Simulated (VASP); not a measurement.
Wanted: the native input for a VASP 6.6.1 run.

```yaml
Task: band structure
Functional: LDA
Potentials_or_basis: VASP PAW LDA potentials, release 64 (Zn, Ca_pv)
Cutoff: 500 eV
k_mesh: 4 × 4 × 7
Occupations: methfessel-paxton, width 0.1 eV
Spin: no spin polarisation
Further_INCAR_settings: ALGO = Normal; EDIFF = 1e-07
```

The structure of Ca2Zn lies in POSCAR:

```
Ca2Zn
1.0
    7.3476980000      0.0016600000      0.1887930000
    0.0016600000      7.6262390000      0.0121090000
    0.0999430000      0.0064100000      3.9223300000
Zn Ca
2 4
Direct
    0.5000000000      0.5000000000      0.5000000000
    0.0000000000      0.0000000000      0.0000000000
    0.7821560000      0.2178440000      0.5000000000
    0.2178440000      0.7821560000      0.5000000000
    0.7178440000      0.7178440000      0.0000000000
    0.2821560000      0.2821560000      0.0000000000
```

The cell comes from a database or a generator and needn't be the stable form of this composition.

The cell isn't the ideal one: cell strained at random at fixed volume.

These files were run (other wordings do the same):

INCAR

```
ALGO = Normal
EDIFF = 1E-7
ENCUT = 500
ISIF = 2
ISMEAR = 1
LASPH = T
LCHARG = F
LREAL = F
LWAVE = F
NELM = 100
PREC = Accurate
SIGMA = 0.1
```

KPOINTS

```
k-points
0
Gamma
  4 4 7
```

KPOINTS_OPT

```
path XGY,LGZ,NGM,RG
10
line-mode
reciprocal
 0.0000000000 -0.5000000000  0.0000000000  X
 0.0000000000  0.0000000000  0.0000000000  G

 0.0000000000  0.0000000000  0.0000000000  G
-0.5000000000  0.0000000000  0.0000000000  Y

-0.5000000000 -0.5000000000  0.0000000000  L
 0.0000000000  0.0000000000  0.0000000000  G

 0.0000000000  0.0000000000  0.0000000000  G
 0.0000000000  0.0000000000 -0.5000000000  Z

 0.0000000000 -0.5000000000 -0.5000000000  N
 0.0000000000  0.0000000000  0.0000000000  G

 0.0000000000  0.0000000000  0.0000000000  G
-0.5000000000  0.0000000000 -0.5000000000  M

-0.5000000000 -0.5000000000 -0.5000000000  R
 0.0000000000  0.0000000000  0.0000000000  G
```

Potentials or basis: VASP PAW LDA potentials, release 64 (Zn, Ca_pv).

The run is started by

```bash
$ cat potpaw_LDA.64/Zn/POTCAR potpaw_LDA.64/Ca_pv/POTCAR > POTCAR
$ mpirun -np 1 vasp_std > vasp.out
```

It gave:

```json
{
 "Pressure": "-2.3 GPa",
 "Largest force": "0.101 eV/Å",
 "Band gap along the path": "none (metal or under the smearing width)"
}
```

Wall time 8.3 min on 1 thread of Intel(R) Xeon(R) Platinum 8488C (Sapphire Rapids) (shared host), peak memory 0.63 GiB.
